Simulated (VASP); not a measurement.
# ZnAg (Pm-3m) in VASP: a series of runs

ZnAg is run at these levels: r2SCAN; tasks: single point.

All numbers are computed with VASP 6.6.1; they aren't measurements. Logs are shortened: lines on timing, memory, paths and dates and some standing lists are left out, and cuts for length are marked.

## 1. The cell of the first run

Symmetry: Pm-3m, No. 221, cubic system. The conventional cell has a = 3.182 Å, b = 3.182 Å, c = 3.182 Å, α = 90.00°, β = 90.00°, γ = 90.00°. Zn (site symmetry m-3m) has 8 Ag at 2.76 Å and 6 Zn at 3.18 Å within 3.6 Å. Within 3.6 Å of Ag (site symmetry m-3m) lie 8 Zn at 2.76 Å and 6 Ag at 3.18 Å.

## 2. Single point, r2SCAN

Contents of POSCAR:

```
ZnAg
1.0
    3.1822531000      0.0000000000      0.0000000000
    0.0000000000      3.1822531000      0.0000000000
    0.0000000000      0.0000000000      3.1822531000
Zn Ag
1 1
Direct
    0.5000000000      0.5000000000      0.5000000000
    0.0000000000      0.0000000000      0.0000000000
```

Contents of INCAR.step1:

```
PREC = Accurate
ENCUT = 520
ISMEAR = -1
SIGMA = 0.1
LREAL = False
LASPH = True
NELM = 80
NBANDS = 18
GGA = PE
ALGO = Normal
EDIFF = 1E-4
LWAVE = True
LCHARG = False
```

Contents of INCAR.step2:

```
PREC = Accurate
ENCUT = 520
EDIFF = 1E-7
ISMEAR = -1
SIGMA = 0.1
LREAL = False
LASPH = True
NELM = 80
ALGO = Normal
ISIF = 2
LWAVE = False
LCHARG = True
METAGGA = R2SCAN
LMIXTAU = True
LELF = True
LVHAR = True
NBANDS = 18
ISTART = 1
```

Contents of KPOINTS:

```
regular mesh
0
Gamma
  11 11 11
```

Potentials or basis: VASP PAW PBE potentials, release 64 (Zn, Ag).

Run with:

```bash
> cat potpaw_PBE.64/Zn/POTCAR potpaw_PBE.64/Ag/POTCAR > POTCAR
> cp INCAR.step1 INCAR
> mpirun -np 1 vasp_std > vasp.out
> cp INCAR.step2 INCAR
> mpirun -np 1 vasp_std > vasp.out
```

OUTCAR:

```text
PREC = Accurate
   ENCUT = 520
   EDIFF = 1E-7
   ISMEAR = -1
   LREAL = False
   LASPH = True
   NELM = 80
   ISIF = 2
   METAGGA = R2SCAN
   ISTART = 1

 ion  position               nearest neighbor table
   1  0.500  0.500  0.500-   2 2.76   2 2.76   2 2.76   2 2.76   2 2.76   2 2.76   2 2.76   2 2.76

   2  0.000  0.000  0.000-   1 2.76   1 2.76   1 2.76   1 2.76   1 2.76   1 2.76   1 2.76   1 2.76

  LATTYP: Found a simple cubic cell.
 ALAT       =     3.1822531000

  Lattice vectors:

 A1 = (   3.1822531000,   0.0000000000,   0.0000000000)
 A2 = (   0.0000000000,   3.1822531000,   0.0000000000)
 A3 = (   0.0000000000,   0.0000000000,   3.1822531000)

Analysis of symmetry for initial positions (statically):
=====================================================================
 Subroutine PRICEL returns:
 Original cell was already a primitive cell.

 Routine SETGRP: Setting up the symmetry group for a
 simple cubic supercell.

 Subroutine GETGRP returns: Found 48 space group operations
 (whereof 48 operations were pure point group operations)
 out of a pool of 48 trial point group operations.

The static configuration has the point symmetry O_h .

Analysis of symmetry for dynamics (positions and initial velocities):
=====================================================================
 Subroutine PRICEL returns:
 Original cell was already a primitive cell.

 Routine SETGRP: Setting up the symmetry group for a
 simple cubic supercell.

 Subroutine GETGRP returns: Found 48 space group operations
 (whereof 48 operations were pure point group operations)
 out of a pool of 48 trial point group operations.

The dynamic configuration has the point symmetry O_h .

 Subroutine INISYM returns: Found 48 space group operations
 (whereof 48 operations are pure point group operations),
 and found     1 'primitive' translations

----------------------------------------------------------------------------------------

                                     Primitive cell

  volume of cell :      32.2258

  direct lattice vectors                    reciprocal lattice vectors
     3.182253100  0.000000000  0.000000000     0.314242761  0.000000000  0.000000000
     0.000000000  3.182253100  0.000000000     0.000000000  0.314242761  0.000000000
     0.000000000  0.000000000  3.182253100     0.000000000  0.000000000  0.314242761

  length of vectors
     3.182253100  3.182253100  3.182253100     0.314242761  0.314242761  0.314242761

  position of ions in fractional coordinates (direct lattice)
     0.500000000  0.500000000  0.500000000
     0.000000000  0.000000000  0.000000000

  ion indices of the primitive-cell ions
   primitive index   ion index
                 1           1
                 2           2

----------------------------------------------------------------------------------------

 KPOINTS: regular mesh

Automatic generation of k-mesh.
 Grid dimensions read from file:
 generate k-points for:   11   11   11

 Generating k-lattice:

  Cartesian coordinates                     Fractional coordinates (reciprocal lattice)
     0.028567524  0.000000000  0.000000000     0.090909091  0.000000000  0.000000000
     0.000000000  0.028567524  0.000000000     0.000000000  0.090909091  0.000000000
     0.000000000  0.000000000  0.028567524     0.000000000  0.000000000  0.090909091

  Length of vectors
     0.028567524  0.028567524  0.028567524

  Shift w.r.t. Gamma in fractional coordinates (k-lattice)
     0.000000000  0.000000000  0.000000000

 Subroutine IBZKPT returns following result:
 ===========================================

 Found     56 irreducible k-points:

 Following reciprocal coordinates:
            Coordinates               Weight
  0.000000  0.000000  0.000000      1.000000
  0.090909  0.000000  0.000000      6.000000
  0.181818  0.000000  0.000000      6.000000
  0.272727  0.000000  0.000000      6.000000
  0.363636  0.000000  0.000000      6.000000
  0.454545  0.000000  0.000000      6.000000
[... 16 lines left out ...]
  0.181818  0.090909  0.090909     24.000000
  0.272727  0.090909  0.090909     24.000000
 [... further k-points ...]
   k-points           NKPTS =     56   k-points in BZ     NKDIM =     56   number of bands    NBANDS=     18
   number of dos      NEDOS =    301   number of ions     NIONS =      2
   total plane-waves  NPLWV =  13824
   dimension x,y,z NGX =    24 NGY =   24 NGZ =   24
   dimension x,y,z NGXF=    48 NGYF=   48 NGZF=   48
   ions per type =               1   1
   NGX,Y,Z   is equivalent  to a cutoff of  12.54, 12.54, 12.54 a.u.
   NGXF,Y,Z  is equivalent  to a cutoff of  25.08, 25.08, 25.08 a.u.
 SYSTEM =  unknown system
   PREC   = accura    normal or accurate (medium, high low for compatibility)
   ISTART =      1    job   : 0-new  1-cont  2-samecut
   ICHARG =      0    charge: 1-file 2-atom 10-const
   ISPIN  =      1    spin polarized calculation?
   LNONCOLLINEAR =      F non collinear calculations
   LSORBIT =      F    spin-orbit coupling
   LASPH  =      T    aspherical Exc in radial PAW
   ENCUT  =  520.0 eV  38.22 Ry    6.18 a.u.   5.92  5.92  5.92*2*pi/ulx,y,z
   NELM   =     80;   NELMIN=  2; NELMDL=  0     # of ELM steps
   EDIFF  = 0.1E-06   stopping-criterion for ELM
   LREAL  =      F    real-space projection
   EDIFFG = 0.1E-05   stopping-criterion for IOM
   NSW    =      0    number of steps for IOM
   IBRION =     -1    ionic relax: 0-MD 1-quasi-New 2-CG
   NFREE  =      0    steps in history (QN), initial steepest desc. (CG)
   ISIF   =      2    stress and relaxation
   ISYM   =      2    0-nonsym 1-usesym 2-fastsym
   POTIM  = 0.5000    time-step for ionic-motion
   TEBEG  =    0.0;   TEEND  =   0.0 temperature during run
   PSTRESS=    0.0 pullay stress
   NELECT =      23.0000    total number of electrons
   NUPDOWN=      -1.0000    fix difference up-down
   EMIN   =  10.00;   EMAX   =-10.00  energy-range for DOS
   EFERMI =   0.00;   METHOD = LEGACY
   ISMEAR =    -1;   SIGMA  =   0.10  broadening in eV -4-tet -1-fermi 0-gaus
   EFERMI_NEDOS =   21; number of points for ismear=-14 and -15
   IALGO  =     38    algorithm
   IMIX   =      4    mixing-type and parameters
     AMIX     =   0.40;   BMIX     =  1.00
     AMIX_MAG =   1.60;   BMIX_MAG =  1.00
  volume/ion in A,a.u.               =      16.11       108.74
  Fermi-wavevector in a.u.,A,eV,Ry     =   1.463017  2.764701 29.122167  2.140419
  Thomas-Fermi vector in A             =   2.579162
   LORBIT       =      0    0 simple, 1 ext, 2 COOP (PROOUT), +10 PAW based schemes
   METAGGA = R2SCAN    functional components
   LHFCALC =     F    Hartree Fock is set to
   AEXX    =    0.0000 exact exchange contribution
   IVDW    =     0    specifies the selected vdW correction
   LEPSILON=     F    determine dielectric tensor
   LRPA    =     F    only Hartree local field effects (RPA)
 non-spin polarized calculation
  energy-cutoff  :      520.00
  volume of cell :       32.23
 maximum number of plane-waves:       895
 NGX is ok and might be reduce to    24
   NGX = 11   NGY = 11   NGZ = 11

 number of electron      23.0000033 magnetization

 Free energy of the ion-electron system (eV)
  ---------------------------------------------------
  ext. energy  EPLUGINS =         0.00000000
  ---------------------------------------------------
  free energy    TOTEN  =       -30.31760339 eV

  energy without entropy =      -30.30229301  energy(sigma->0) =      -30.30994820

 E-fermi :   5.9611     XC(G=0): -12.9083

 val. band max:        5.9405492390   @ k =   0.4545   0.4545   0.2727
 cond. band min:       6.2794152196   @ k =   0.4545   0.3636   0.2727
 fundamental gap:      0.3388659806
 Fermi energy:         5.9611248225

 k-point     1 :       0.0000    0.0000    0.0000
  band No.  band energies     occupation
      1      -3.6170      2.00000
      2      -2.2006      2.00000
      3      -2.2006      2.00000
      4      -1.6328      2.00000
      5      -1.6328      2.00000
      6      -1.6328      2.00000
[... 10 lines left out ...]
     17      17.1549      0.00000
     18      25.9768      0.00000

 k-point     2 :       0.0909    0.0000    0.0000
  band No.  band energies     occupation
      1      -3.4776      2.00000
      2      -2.1769      2.00000
      3      -2.1657      2.00000
      4      -1.6355      2.00000
      5      -1.6355      2.00000
      6      -1.6233      2.00000
[... 10 lines left out ...]
     17      18.3431      0.00000
     18      25.2955      0.00000

 k-point     3 :       0.1818    0.0000    0.0000
  band No.  band energies     occupation
      1      -3.0711      2.00000
      2      -2.1112      2.00000
      3      -2.0681      2.00000
      4      -1.6423      2.00000
      5      -1.6423      2.00000
      6      -1.5973      2.00000
[... 10 lines left out ...]
     17      21.0337      0.00000
     18      24.0698      0.00000

 k-point     4 :       0.2727    0.0000    0.0000
  band No.  band energies     occupation
      1      -2.4586      2.00000
      2      -2.0203      2.00000
      3      -1.9052      2.00000
      4      -1.6498      2.00000
      5      -1.6498      2.00000
      6      -1.5627      2.00000
[... 375 lines left out ...]
      4      -1.6559      2.00000
      5      -1.6559      2.00000
      6      -1.5848      2.00000
[... 10 lines left out ...]
     17      18.5139      0.00000
     18      23.9167      0.00000

 k-point    23 :       0.1818    0.0909    0.0909
  band No.  band energies     occupation
      1      -2.8237      2.00000
      2      -2.0600      2.00000
      3      -2.0219      2.00000
      4      -1.6732      2.00000
      5      -1.6657      2.00000
      6      -1.5605      2.00000
[... 10 lines left out ...]
     17      21.1834      0.00000
     18      22.1105      0.00000

 k-point    24 :       0.2727    0.0909    0.0909
  band No.  band energies     occupation
      1      -2.2919      2.00000
      2      -1.9832      2.00000
      3      -1.8793      2.00000
      4      -1.6780      2.00000
      5      -1.6434      2.00000
      6      -1.5261      2.00000
[... 10 lines left out ...]
     17      20.0529      0.00000
     18      20.5645      0.00000

 [... further k-points ...]

------------------------ aborting loop because EDIFF is reached ----------------------------------------

  FORCE on cell =-STRESS in cart. coord.  units (eV):
  Direction    XX          YY          ZZ          XY          YZ          ZX
  --------------------------------------------------------------------------------------
  -------------------------------------------------------------------------------------
  Total       -0.7419725     -0.7419725     -0.7419725     -0.0000000     -0.0000000     -0.0000000
  in kB      -36.8887772    -36.8887772    -36.8887772     -0.0000000     -0.0000000     -0.0000000
  external PRESSURE =     -36.8887772 kB  Pullay stress =       0.0000000 kB

 VOLUME and BASIS-vectors are now :
 -----------------------------------------------------------------------------
  energy-cutoff  :      520.00
  volume of cell :       32.23
      direct lattice vectors                 reciprocal lattice vectors
     3.182253100  0.000000000  0.000000000     0.314242761  0.000000000  0.000000000
     0.000000000  3.182253100  0.000000000     0.000000000  0.314242761  0.000000000
     0.000000000  0.000000000  3.182253100     0.000000000  0.000000000  0.314242761

 POSITION                                       TOTAL-FORCE (eV/Angst)
 -----------------------------------------------------------------------------------
      1.59113      1.59113      1.59113         0.000000      0.000000      0.000000
      0.00000      0.00000      0.00000         0.000000      0.000000      0.000000
 -----------------------------------------------------------------------------------
    total drift:                                0.000000      0.000000     -0.000000

  FREE ENERGIE OF THE ION-ELECTRON SYSTEM (eV)
  ---------------------------------------------------
  free  energy   TOTEN  =       -30.3176033906 eV

  energy  without entropy=      -30.3022930103  energy(sigma->0) =      -30.30994820
```

Run time: 95 s. Hardware: 1 thread of Intel Xeon 8259CL, shared host; peak memory 0.17 GiB.

Results:

* Free energy: -30.3176 eV
* Pressure: -3.7 GPa
* Band gap on the k mesh: zero (an odd number of electrons rules out a gap without spin polarisation)

Levels at points of the mesh, in eV from the Fermi level:
```csv
k point,band 9,band 10,band 11,band 12,band 13,band 14
"(0.00, 0.00, 0.00)",-4.51,-4.51,-4.51,5.65,5.65,5.65
```

Caveat: the cell stands under tension; the PAW data sets were made with another functional, which shifts forces and pressure a little.

## 3. Single point, r2SCAN

This run uses another cell than the first one, of 16.42 Å³/atom.

Contents of POSCAR:

```
ZnAg
1.0
    3.2025227800      0.0000000000      0.0000000000
    0.0000000000      3.2025227800      0.0000000000
    0.0000000000      0.0000000000      3.2025227800
Zn Ag
1 1
Direct
    0.5000000000      0.5000000000      0.5000000000
    0.0000000000      0.0000000000      0.0000000000
```

Contents of INCAR.step1:

```
PREC = Accurate ; ENCUT = 520
ISMEAR = -1 ; SIGMA = 0.1
LREAL = False ; LASPH = True
NELM = 80 ; NBANDS = 18
GGA = PE ; ALGO = Normal
EDIFF = 1E-4 ; LWAVE = True
LCHARG = False
```

Contents of INCAR.step2:

```
PREC = Accurate ; ENCUT = 520
EDIFF = 1E-6 ; ISMEAR = -1
SIGMA = 0.1 ; LREAL = False
LASPH = True ; NELM = 80
ALGO = Normal ; ISIF = 2
LWAVE = False ; LCHARG = True
METAGGA = R2SCAN ; LMIXTAU = True
LELF = True ; LVHAR = True
NBANDS = 18 ; ISTART = 1
```

Contents of KPOINTS:

```
Automatic mesh
0
Gamma
  11 11 11
```

Potentials or basis: VASP PAW PBE potentials, release 64 (Zn, Ag).

Run with:

```bash
> cat potpaw_PBE.64/Zn/POTCAR potpaw_PBE.64/Ag/POTCAR > POTCAR
> cp INCAR.step1 INCAR
> mpirun -np 1 vasp_std > vasp.out
> cp INCAR.step2 INCAR
> mpirun -np 1 vasp_std > vasp.out
```

Run time: 95 s. Hardware: 1 thread of Intel Xeon 8259CL, shared host; peak memory 0.17 GiB.

Results (log left out):

```
Free energy            : -30.3001 eV
Pressure               : -5.2 GPa
Band gap on the k mesh : zero (an odd number of electrons rules out a gap without spin polarisation)
```

Levels at points of the mesh, in eV from the Fermi level:
```tsv
k point	band 7	band 8	band 9	band 10	band 11	band 12	band 13	band 14	band 15	band 16
(0.00, 0.00, 0.00)	-5.59	-5.59	-4.48	-4.48	-4.48	5.60	5.60	5.60	10.44	11.07
```

Caveat: the cell stands under tension; the PAW data sets were made with another functional, which shifts forces and pressure a little.

The gap in the log of VASP goes by the Fermi energy; the results here count the filled bands.